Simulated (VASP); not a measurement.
# Dynamics of SnPHO3 at finite temperature

Wanted: temperature, pressure and structure of SnPHO3 along a short trajectory. The start is a cell from a database of measured crystal structures.

Calculated with VASP 6.6.1; RPBE; plane waves and PAW (Sn, P, O, H).

### 1. The structure

The structure is monoclinic, space group Cc (No. 9). The conventional cell has a = 7.076 Å, b = 12.347 Å, c = 4.682 Å, α = 90.00°, β = 120.93°, γ = 90.00°. Sn has 3 O at 2.12 to 2.19 Å nearest. P has 1 H at 1.24 Å and 3 O at 1.52 to 1.53 Å nearest. O has 1 P at 1.52 Å and 1 Sn at 2.15 Å nearest. Nearest to O lie 1 P at 1.53 Å and 1 H at 2.11 Å and 1 Sn at 2.12 Å. Nearest to O lie 1 P at 1.52 Å and 1 Sn at 2.19 Å. H has 1 P at 1.24 Å nearest. Farther neighbours and most contacts between anions are not listed.

Structure file:

```xyz
12
Lattice="3.5379 -6.1734 0.0000 3.5379 6.1734 0.0000 -2.4065 0.0000 4.0161" Properties=species:S:1:pos:R:3 pbc="T T T"
Sn    2.9300   -4.5019    2.2961
Sn    4.1332    4.5019    0.2881
P     2.5686    1.7182    1.5751
P     1.3653   -1.7182    3.5832
O     1.4233    2.3854    2.3257
O     2.6265   -2.3854    0.3177
O     3.7156    2.6965    1.3129
O     2.5124   -2.6965    3.3209
O     2.1003    0.9791    0.3325
O     0.8971   -0.9791    2.3406
H     3.1452    0.9680    2.3711
H     4.3484   -0.9680    0.3631
```

### 2. Relax the host

First cell and atoms are relaxed at a raised cutoff, so that later runs start from this functional's own cell.

File INCAR:

```
SYSTEM = SnPHO3
PREC = Normal
ENCUT = 520
EDIFF = 1E-05
NELM = 120
ISMEAR = 0
SIGMA = 0.1
LREAL = Auto
ALGO = Fast
GGA = RP
NBANDS = 40
LORBIT = 11
LWAVE = .FALSE.
LCHARG = .FALSE.
KPAR = 4
LASPH = .TRUE.
IBRION = 2
NSW = 40
ISIF = 3
EDIFFG = -0.03
POTIM = 0.4
```

File POSCAR:

```
SnPHO3
1.0
    3.5378500000     -6.1734000000      0.0000000000
    3.5378500000      6.1734000000      0.0000000000
   -2.4064519505      0.0000000000      4.0161146174
Sn P O H
2 2 6 2
Direct
    0.9731620000      0.2439180000      0.5717300000
    0.2439180000      0.9731620000      0.0717300000
    0.3572400000      0.6355600000      0.3922000000
    0.6355600000      0.3572400000      0.8922000000
    0.2049000000      0.5913000000      0.5791000000
    0.5913000000      0.2049000000      0.0791000000
    0.4179000000      0.8547000000      0.3269000000
    0.8547000000      0.4179000000      0.8269000000
    0.2457000000      0.4043000000      0.0828000000
    0.4043000000      0.2457000000      0.5828000000
    0.5669000000      0.7237000000      0.5904000000
    0.7237000000      0.5669000000      0.0904000000
```

File KPOINTS:

```
Automatic mesh
0
Gamma
3 3 4
0 0 0
```

Potentials, in the order of the species: Sn, P, O and H (PBE family, release 64).

The run is started by

```sh
mpirun -np 4 vasp_std
```

The log of the run:

```text
[banner, memory and clock lines left out]
running    4 mpi-ranks, on    1 nodes
[...]
|                                                                             |
|               ----> ADVICE to this user running VASP <----                  |
|                                                                             |
|     You enforced a specific xc type in the INCAR file but a different       |
|     [... a line on the potential file left out ...]
|     I HOPE YOU KNOW WHAT YOU ARE DOING!                                     |
|                                                                             |

 LDA part: xc-table for (Slater+PW92), standard interpolation
 POSCAR, INCAR and KPOINTS ok, starting setup
[...]
entering main loop
       N       E                     dE             d eps       ncg     rms          rms(c)
DAV:   1     0.354700220107E+03    0.35470E+03   -0.27135E+04  1120   0.124E+03
DAV:   2    -0.472492707701E+02   -0.40195E+03   -0.38849E+03  1400   0.277E+02
DAV:   3    -0.786103860442E+02   -0.31361E+02   -0.31125E+02  1344   0.832E+01
DAV:   4    -0.791064186419E+02   -0.49603E+00   -0.49470E+00  1472   0.110E+01
[...]
RMM:  12    -0.689897191204E+02   -0.19434E-03   -0.26287E-03  1120   0.249E-01    0.489E-02
RMM:  13    -0.689897075581E+02    0.11562E-04   -0.42291E-04  1193   0.848E-02    0.217E-02
RMM:  14    -0.689897163930E+02   -0.88348E-05   -0.84227E-05  1072   0.411E-02
   1 F= -.68989716E+02 E0= -.68989716E+02  d E =-.689897E+02
[... from here on, the cycles between the ionic steps are left out ...]
   2 F= -.68480271E+02 E0= -.68480271E+02  d E =0.509446E+00
   4 F= -.70014796E+02 E0= -.70014796E+02  d E =-.102508E+01
   7 F= -.70128540E+02 E0= -.70128540E+02  d E =-.113298E+00
  10 F= -.70254646E+02 E0= -.70254646E+02  d E =-.238190E-01
  13 F= -.70282337E+02 E0= -.70282337E+02  d E =-.276041E-01
  16 F= -.70314847E+02 E0= -.70314847E+02  d E =-.953977E-02
  19 F= -.70333931E+02 E0= -.70333931E+02  d E =-.817758E-02
  22 F= -.70353824E+02 E0= -.70353824E+02  d E =-.956733E-02
  25 F= -.70378147E+02 E0= -.70378147E+02  d E =-.155595E-01
  28 F= -.70390825E+02 E0= -.70390825E+02  d E =-.125950E-01
  31 F= -.70397810E+02 E0= -.70397810E+02  d E =-.474236E-02
  34 F= -.70405149E+02 E0= -.70405149E+02  d E =-.542074E-02
  37 F= -.70410551E+02 E0= -.70410551E+02  d E =-.125947E-02
  39 F= -.70410941E+02 E0= -.70410941E+02  d E =-.332240E-03
  40 F= -.70411288E+02 E0= -.70411288E+02  d E =-.679500E-03
[...]
```

Elapsed: 9.7 min, on 4 MPI ranks of Intel Xeon Platinum 8175M at 2.50GHz (Skylake/Cascade Lake), shared host; peak memory 1 GiB.

Lines that name or quote the potential files are left out of all logs, and their timing lines are given in words.

From OUTCAR (step 2):

```text
 k-point     1 :       0.0000    0.0000    0.0000
  band No.  band energies     occupation
    ...
     24      -1.4839      2.00000
     25      -1.2685      2.00000
     26      -1.0250      2.00000
     27      -0.4783      2.00000
     28       0.0574      2.00000
     29       4.3092      0.00000
     30       4.9757      0.00000
     31       5.4167      0.00000
     32       5.6669      0.00000
     33       5.7367      0.00000
    ...

  Total       -0.0938618     -0.0161543      0.2077111      0.0000000      0.0000000      0.0123490
  in kB       -0.6912485     -0.1189690      1.5296962      0.0000000      0.0000000      0.0909449
  external PRESSURE =       0.2398262 kB  Pullay stress =       0.0000000 kB

 POSITION                                       TOTAL-FORCE (eV/Angst)
 -----------------------------------------------------------------------------------
      3.19515     -4.83471      2.77534         0.016666      0.009936     -0.007077
      4.38751      4.83471      0.63731         0.016666     -0.009936     -0.007077
      2.72575      1.96268      1.73285        -0.001154     -0.019327      0.055639
      1.53339     -1.96268      3.87088        -0.001154      0.019327      0.055639
      1.57292      2.63785      2.52670         0.008622      0.008896     -0.017884
      2.76528     -2.63785      0.38867         0.008622     -0.008896     -0.017884
      3.91576      2.92108      1.52307         0.020701      0.003634      0.001311
      2.72340     -2.92108      3.66110         0.020701     -0.003634      0.001311
      2.23652      1.25504      0.44690        -0.045138     -0.006877     -0.051344
      1.04416     -1.25504      2.58493        -0.045138      0.006877     -0.051344
      3.24830      0.93770      2.54606         0.000303     -0.033938      0.019356
      4.44066     -0.93770      0.40804         0.000303      0.033938      0.019356
 -----------------------------------------------------------------------------------
    total drift:                                0.011068     -0.000000     -0.046215

  FREE ENERGIE OF THE ION-ELECTRON SYSTEM (eV)
  ---------------------------------------------------
  free  energy   TOTEN  =       -70.4112880386 eV

  energy  without entropy=      -70.4112880386  energy(sigma->0) =      -70.41128804

[... 19 further parts left out ...]
[key lines of the parts left out:]
E-fermi :   0.5681
```

CONTCAR:

```
SnPHO3
   1.00000000000000
     3.6915944068719937   -6.7795480404992423    0.1087504073731902
     3.6915944068719937    6.7795480404992423    0.1087504073731902
    -2.3847207823446448    0.0000000000000000    4.2760558289438508
  Sn              P               O               H
     2     2     6     2
Direct
     0.9885785282541164    0.2754463446306242    0.6168941483745156
     0.2754463446306242    0.9885785282541164    0.1168941483745160
     0.3472416710709280    0.6367421530584900    0.3802192299128629
     0.6367421530584900    0.3472416710709280    0.8802192299128631
     0.2028229176765103    0.5919127567640093    0.5706821928288480
     0.5919127567640093    0.2028229176765103    0.0706821928288483
     0.4195414270388573    0.8504080744150727    0.3238874836354930
     0.8504080744150727    0.4195414270388573    0.8238874836354935
     0.2386752799182910    0.4237960657230738    0.0876641986321607
     0.4237960657230738    0.2386752799182910    0.5876641986321609
     0.5529011843901824    0.6912135970598424    0.5637827466161242
     0.6912135970598424    0.5529011843901824    0.0637827466161239
```

Step by step (22 of 40):

```
step  energy less that of the first step (eV)  largest force (eV/Å)  pressure (GPa)  volume (Å³)
   1                                   0.0000                5.6738           11.78       175.43
   3                                  -1.0221                1.7570            3.07       184.06
   5                                  -1.0255                1.5126            3.52       183.49
   7                                  -1.1388                0.8215           -0.15       188.19
   8                                  -1.2288                0.4511            0.08       190.62
  10                                  -1.2649                0.5702            0.48       193.22
  12                                  -1.2852                0.2996            0.38       194.29
  14                                  -1.3051                0.2488            0.33       196.26
  16                                  -1.3251                0.3427            0.56       198.69
  18                                  -1.3360                0.4475            0.84       201.18
  20                                  -1.3510                0.2806            0.21       204.56
  21                                  -1.3545                0.3163           -0.48       208.29
  23                                  -1.3729                0.5140           -0.65       213.15
  25                                  -1.3884                0.1765            0.13       214.91
  27                                  -1.3939                0.1995            0.07       215.59
  29                                  -1.4006                0.5064           -0.45       219.09
  31                                  -1.4081                0.1843           -0.37       218.24
  33                                  -1.4131                0.1288           -0.28       218.43
  34                                  -1.4154                0.2150            0.13       217.97
  36                                  -1.4196                0.1985            0.04       217.83
  38                                  -1.4209                0.0431           -0.05       217.85
  40                                  -1.4216                0.0687            0.02       217.55
```

```
     cell as run  before   after   change
           a (Å)   7.115   7.720   +8.5 %
           b (Å)   7.115   7.720   +8.5 %
           c (Å)   4.682   4.896   +4.6 %
           α (°)  104.81  102.74   -2.0 %
           β (°)  104.81  102.74   -2.0 %
           γ (°)  120.37  122.84   +2.1 %
volume (Å³/atom)   14.62   18.13  +24.0 %
```

The atoms that moved most (Å, as changes of fractional coordinates times the final cell):

```
atom      dx      dy      dz  length
 Sn1   0.066   0.109   0.198   0.236
 Sn2   0.066  -0.109   0.198   0.236
 H12  -0.108   0.125  -0.119   0.204
 H11  -0.108  -0.125  -0.119   0.204
 O10   0.034  -0.180   0.022   0.184
  O9   0.034   0.180   0.022   0.184
  P3  -0.004   0.076  -0.052   0.092
  P4  -0.004  -0.076  -0.052   0.092
```

Final coordinates:

```
Sn P O H
1.0
     3.69159   -6.77955    0.10875
     3.69159    6.77955    0.10875
    -2.38472    0.00000    4.27606
Sn P O H
2 2 6 2
Cartesian
  3.1951 -4.8347 2.7753
  4.3875 4.8347 0.6373
  2.7258 1.9627 1.7328
  1.5334 -1.9627 3.8709
  1.5729 2.6379 2.5267
  2.7653 -2.6379 0.3887
  3.9158 2.9211 1.5231
  2.7234 -2.9211 3.6611
  2.2365 1.2550 0.4469
  1.0442 -1.2550 2.5849
  3.2483 0.9377 2.5461
  4.4407 -0.9377 0.4080
```

The run used up its steps with a largest force of 0.07 eV/Å at its last finished step, so it is continued.

### 3. Going on with the relaxation

The relaxation goes on from its last finished geometry.

Edit INCAR of step 2 so:

```diff
@@ -16,3 +16,3 @@
 LASPH = .TRUE.
-IBRION = 2
+IBRION = 1
 NSW = 40
@@ -20,2 +20,2 @@
 EDIFFG = -0.03
-POTIM = 0.4
+POTIM = 0.3
```

File POSCAR:

```
SnPHO3
1.0
    3.6915944069     -6.7795480405      0.1087504074
    3.6915944069      6.7795480405      0.1087504074
   -2.3847207823      0.0000000000      4.2760558289
Sn P O H
2 2 6 2
Direct
    0.9885785283      0.2754463446      0.6168941484
    0.2754463446      0.9885785283      0.1168941484
    0.3472416711      0.6367421531      0.3802192299
    0.6367421531      0.3472416711      0.8802192299
    0.2028229177      0.5919127568      0.5706821928
    0.5919127568      0.2028229177      0.0706821928
    0.4195414270      0.8504080744      0.3238874836
    0.8504080744      0.4195414270      0.8238874836
    0.2386752799      0.4237960657      0.0876641986
    0.4237960657      0.2386752799      0.5876641986
    0.5529011844      0.6912135971      0.5637827466
    0.6912135971      0.5529011844      0.0637827466
```

KPOINTS is that of step 2.

The run is started by

```sh
mpirun -np 4 vasp_std
```

The log of the run:

```text
[banner, memory and clock lines left out]
running    4 mpi-ranks, on    1 nodes
[...]
[... a notice as in an earlier step ...]

 LDA part: xc-table for (Slater+PW92), standard interpolation
 POSCAR, INCAR and KPOINTS ok, starting setup
[...]
entering main loop
       N       E                     dE             d eps       ncg     rms          rms(c)
DAV:   1     0.370790780629E+03    0.37079E+03   -0.26102E+04  1120   0.121E+03
DAV:   2    -0.414903435157E+02   -0.41228E+03   -0.39728E+03  1456   0.269E+02
DAV:   3    -0.799871969510E+02   -0.38497E+02   -0.38185E+02  1344   0.894E+01
DAV:   4    -0.807067196047E+02   -0.71952E+00   -0.71733E+00  1456   0.126E+01
[...]
RMM:  13    -0.705107369461E+02   -0.80868E-04   -0.65058E-04  1272   0.992E-02    0.245E-02
RMM:  14    -0.705107404162E+02   -0.34701E-05   -0.10215E-04  1098   0.442E-02    0.113E-02
RMM:  15    -0.705107425184E+02   -0.21022E-05   -0.20230E-05   769   0.189E-02
   1 F= -.70510743E+02 E0= -.70510743E+02  d E =-.705107E+02
[... from here on, the cycles between the ionic steps are left out ...]
   2 F= -.70513721E+02 E0= -.70513721E+02  d E =-.297802E-02
   4 F= -.70516921E+02 E0= -.70516921E+02  d E =-.145090E-02
   7 F= -.70527025E+02 E0= -.70527025E+02  d E =-.643649E-02
  10 F= -.70527687E+02 E0= -.70527687E+02  d E =-.807145E-04
  13 F= -.70531041E+02 E0= -.70531041E+02  d E =-.178453E-02
  16 F= -.70531106E+02 E0= -.70531106E+02  d E =-.499446E-03
  19 F= -.70533066E+02 E0= -.70533066E+02  d E =-.843233E-03
  22 F= -.70534110E+02 E0= -.70534110E+02  d E =-.869459E-03
  25 F= -.70535624E+02 E0= -.70535624E+02  d E =-.341541E-03
  28 F= -.70544755E+02 E0= -.70544755E+02  d E =0.457588E-03
  31 F= -.70547740E+02 E0= -.70547740E+02  d E =-.403440E-02
  34 F= -.70549082E+02 E0= -.70549082E+02  d E =-.535069E-03
  37 F= -.70550389E+02 E0= -.70550389E+02  d E =-.592678E-03
  39 F= -.70550323E+02 E0= -.70550323E+02  d E =-.153969E-04
  40 F= -.70550392E+02 E0= -.70550392E+02  d E =-.694307E-04
 BRION: g(F)=  0.183E-03 g(S)=  0.356E-03 retain N=  3 mean eig= 0.36
 eig:   0.285  0.285  0.503
```

The job ended after 8.6 min (4 MPI ranks; peak memory 1.3 GiB).

OUTCAR, selected parts (step 3):

```text
 k-point     1 :       0.0000    0.0000    0.0000
  band No.  band energies     occupation
    ...
     24      -1.7541      2.00000
     25      -1.5716      2.00000
     26      -1.2834      2.00000
     27      -0.7926      2.00000
     28      -0.3136      2.00000
     29       4.0334      0.00000
     30       4.6048      0.00000
     31       5.0458      0.00000
     32       5.3425      0.00000
     33       5.3483      0.00000
    ...

  Total        0.0495082      0.2277505      0.2557272      0.0000000      0.0000000      0.1183309
  in kB        0.3465334      1.5941444      1.7899683      0.0000000      0.0000000      0.8282595
  external PRESSURE =       1.2435487 kB  Pullay stress =       0.0000000 kB

 POSITION                                       TOTAL-FORCE (eV/Angst)
 -----------------------------------------------------------------------------------
      3.25163     -4.91772      2.95067        -0.001011      0.010678      0.025150
      4.42108      4.91772      0.77513        -0.001011     -0.010678      0.025150
      2.75657      2.01972      1.79770         0.003728      0.014091      0.009304
      1.58712     -2.01972      3.97324         0.003728     -0.014091      0.009304
      1.61110      2.69479      2.60220         0.003261      0.001013      0.002907
      2.78055     -2.69479      0.42666         0.003261     -0.001013      0.002907
      3.95362      2.97553      1.60442         0.008767     -0.005183      0.003093
      2.78417     -2.97553      3.77996         0.008767      0.005183      0.003093
      2.25664      1.34168      0.49734        -0.001793      0.023343     -0.005502
      1.08719     -1.34168      2.67288        -0.001793     -0.023343     -0.005502
      3.26784      0.97324      2.59497        -0.012952      0.003084     -0.034951
      4.43729     -0.97324      0.41943        -0.012952     -0.003084     -0.034951
 -----------------------------------------------------------------------------------
    total drift:                                0.034063     -0.000000      0.027762

  FREE ENERGIE OF THE ION-ELECTRON SYSTEM (eV)
  ---------------------------------------------------
  free  energy   TOTEN  =       -70.5503922021 eV

  energy  without entropy=      -70.5503922021  energy(sigma->0) =      -70.55039220

[... 3 parts as in an earlier step ...]

[... 16 further parts left out ...]
[key lines of the parts left out:]
E-fermi :   0.1875
```

Relaxation path (22 of 40):

```
step  energy less that of the first step (eV)  largest force (eV/Å)  pressure (GPa)  volume (Å³)
   1                                   0.0000                0.0727            0.62       217.55
   3                                  -0.0047                0.1343            0.32       218.90
   5                                  -0.0066                0.0856            0.22       219.33
   7                                  -0.0163                0.1201            0.08       222.23
   8                                  -0.0150                0.0725            0.16       221.69
  10                                  -0.0169                0.0735            0.16       222.23
  12                                  -0.0185                0.0880            0.04       222.80
  14                                  -0.0203                0.0692            0.16       223.15
  16                                  -0.0204                0.0734            0.10       223.14
  18                                  -0.0215                0.0696            0.12       223.40
  20                                  -0.0225                0.0637            0.11       223.69
  21                                  -0.0225                0.0628            0.14       223.65
  23                                  -0.0240                0.0635            0.13       224.09
  25                                  -0.0249                0.0628            0.11       224.36
  27                                  -0.0345                0.0636            0.07       227.39
  29                                  -0.0346                0.0517            0.10       227.39
  31                                  -0.0370                0.0587            0.07       228.22
  33                                  -0.0378                0.0549            0.07       228.45
  34                                  -0.0383                0.0490            0.09       228.61
  36                                  -0.0391                0.0446            0.04       228.89
  38                                  -0.0396                0.0555            0.08       228.99
  40                                  -0.0396                0.0374            0.12       228.90
```

```
     cell as run  before   after  change
           a (Å)   7.720   7.869  +1.9 %
           b (Å)   7.720   7.869  +1.9 %
           c (Å)   4.896   4.940  +0.9 %
           α (°)  102.74  101.85  -0.9 %
           β (°)  102.74  101.85  -0.9 %
           γ (°)  122.84  123.76  +0.7 %
volume (Å³/atom)   18.13   19.07  +5.2 %
```

The atoms that moved most (Å, as changes of fractional coordinates times the final cell):

```
atom      dx      dy      dz  length
 Sn2   0.011  -0.031   0.067   0.075
 Sn1   0.011   0.031   0.067   0.075
 H11  -0.024   0.013  -0.055   0.061
 H12  -0.024  -0.013  -0.055   0.061
  O9   0.007   0.057   0.011   0.059
 O10   0.007  -0.057   0.011   0.059
  O7   0.005  -0.015  -0.005   0.016
  O8   0.005   0.015  -0.005   0.016
```

Final coordinates:

```
Sn P O H
1.0
     3.70549   -6.93959    0.15789
     3.70549    6.93959    0.15789
    -2.33890    0.00000    4.35108
Sn P O H
2 2 6 2
Direct
  0.99249 0.28384 0.63183
  0.28384 0.99249 0.13183
  0.34558 0.63662 0.37752
  0.63662 0.34558 0.87752
  0.20289 0.59121 0.56924
  0.59121 0.20289 0.06924
  0.42092 0.84969 0.32264
  0.84969 0.42092 0.82264
  0.23628 0.42962 0.09014
  0.42962 0.23628 0.59014
  0.54496 0.68520 0.55176
  0.68520 0.54496 0.05176
```

The run used up its steps with a largest force of 0.04 eV/Å at its last finished step, short of the threshold. The session accepts it under a looser, picked bar, without proof that a minimum is near.

[end of part 1 of 6]

[Lines on the potential files, build, host, timing and source positions are cut from VASP's logs without a mark.]

[Logs are printed without paths, hosts, clocks, repeated set-up lines and the standing remarks that a program may print on its own settings, such as how far it seeks lower states.]

[Hosts, paths, dates, database ids (printed as entryN), source tags and the programs' standing remarks are cut or masked in the printed files.]

[Runs that stopped without an error message from VASP are left out.]
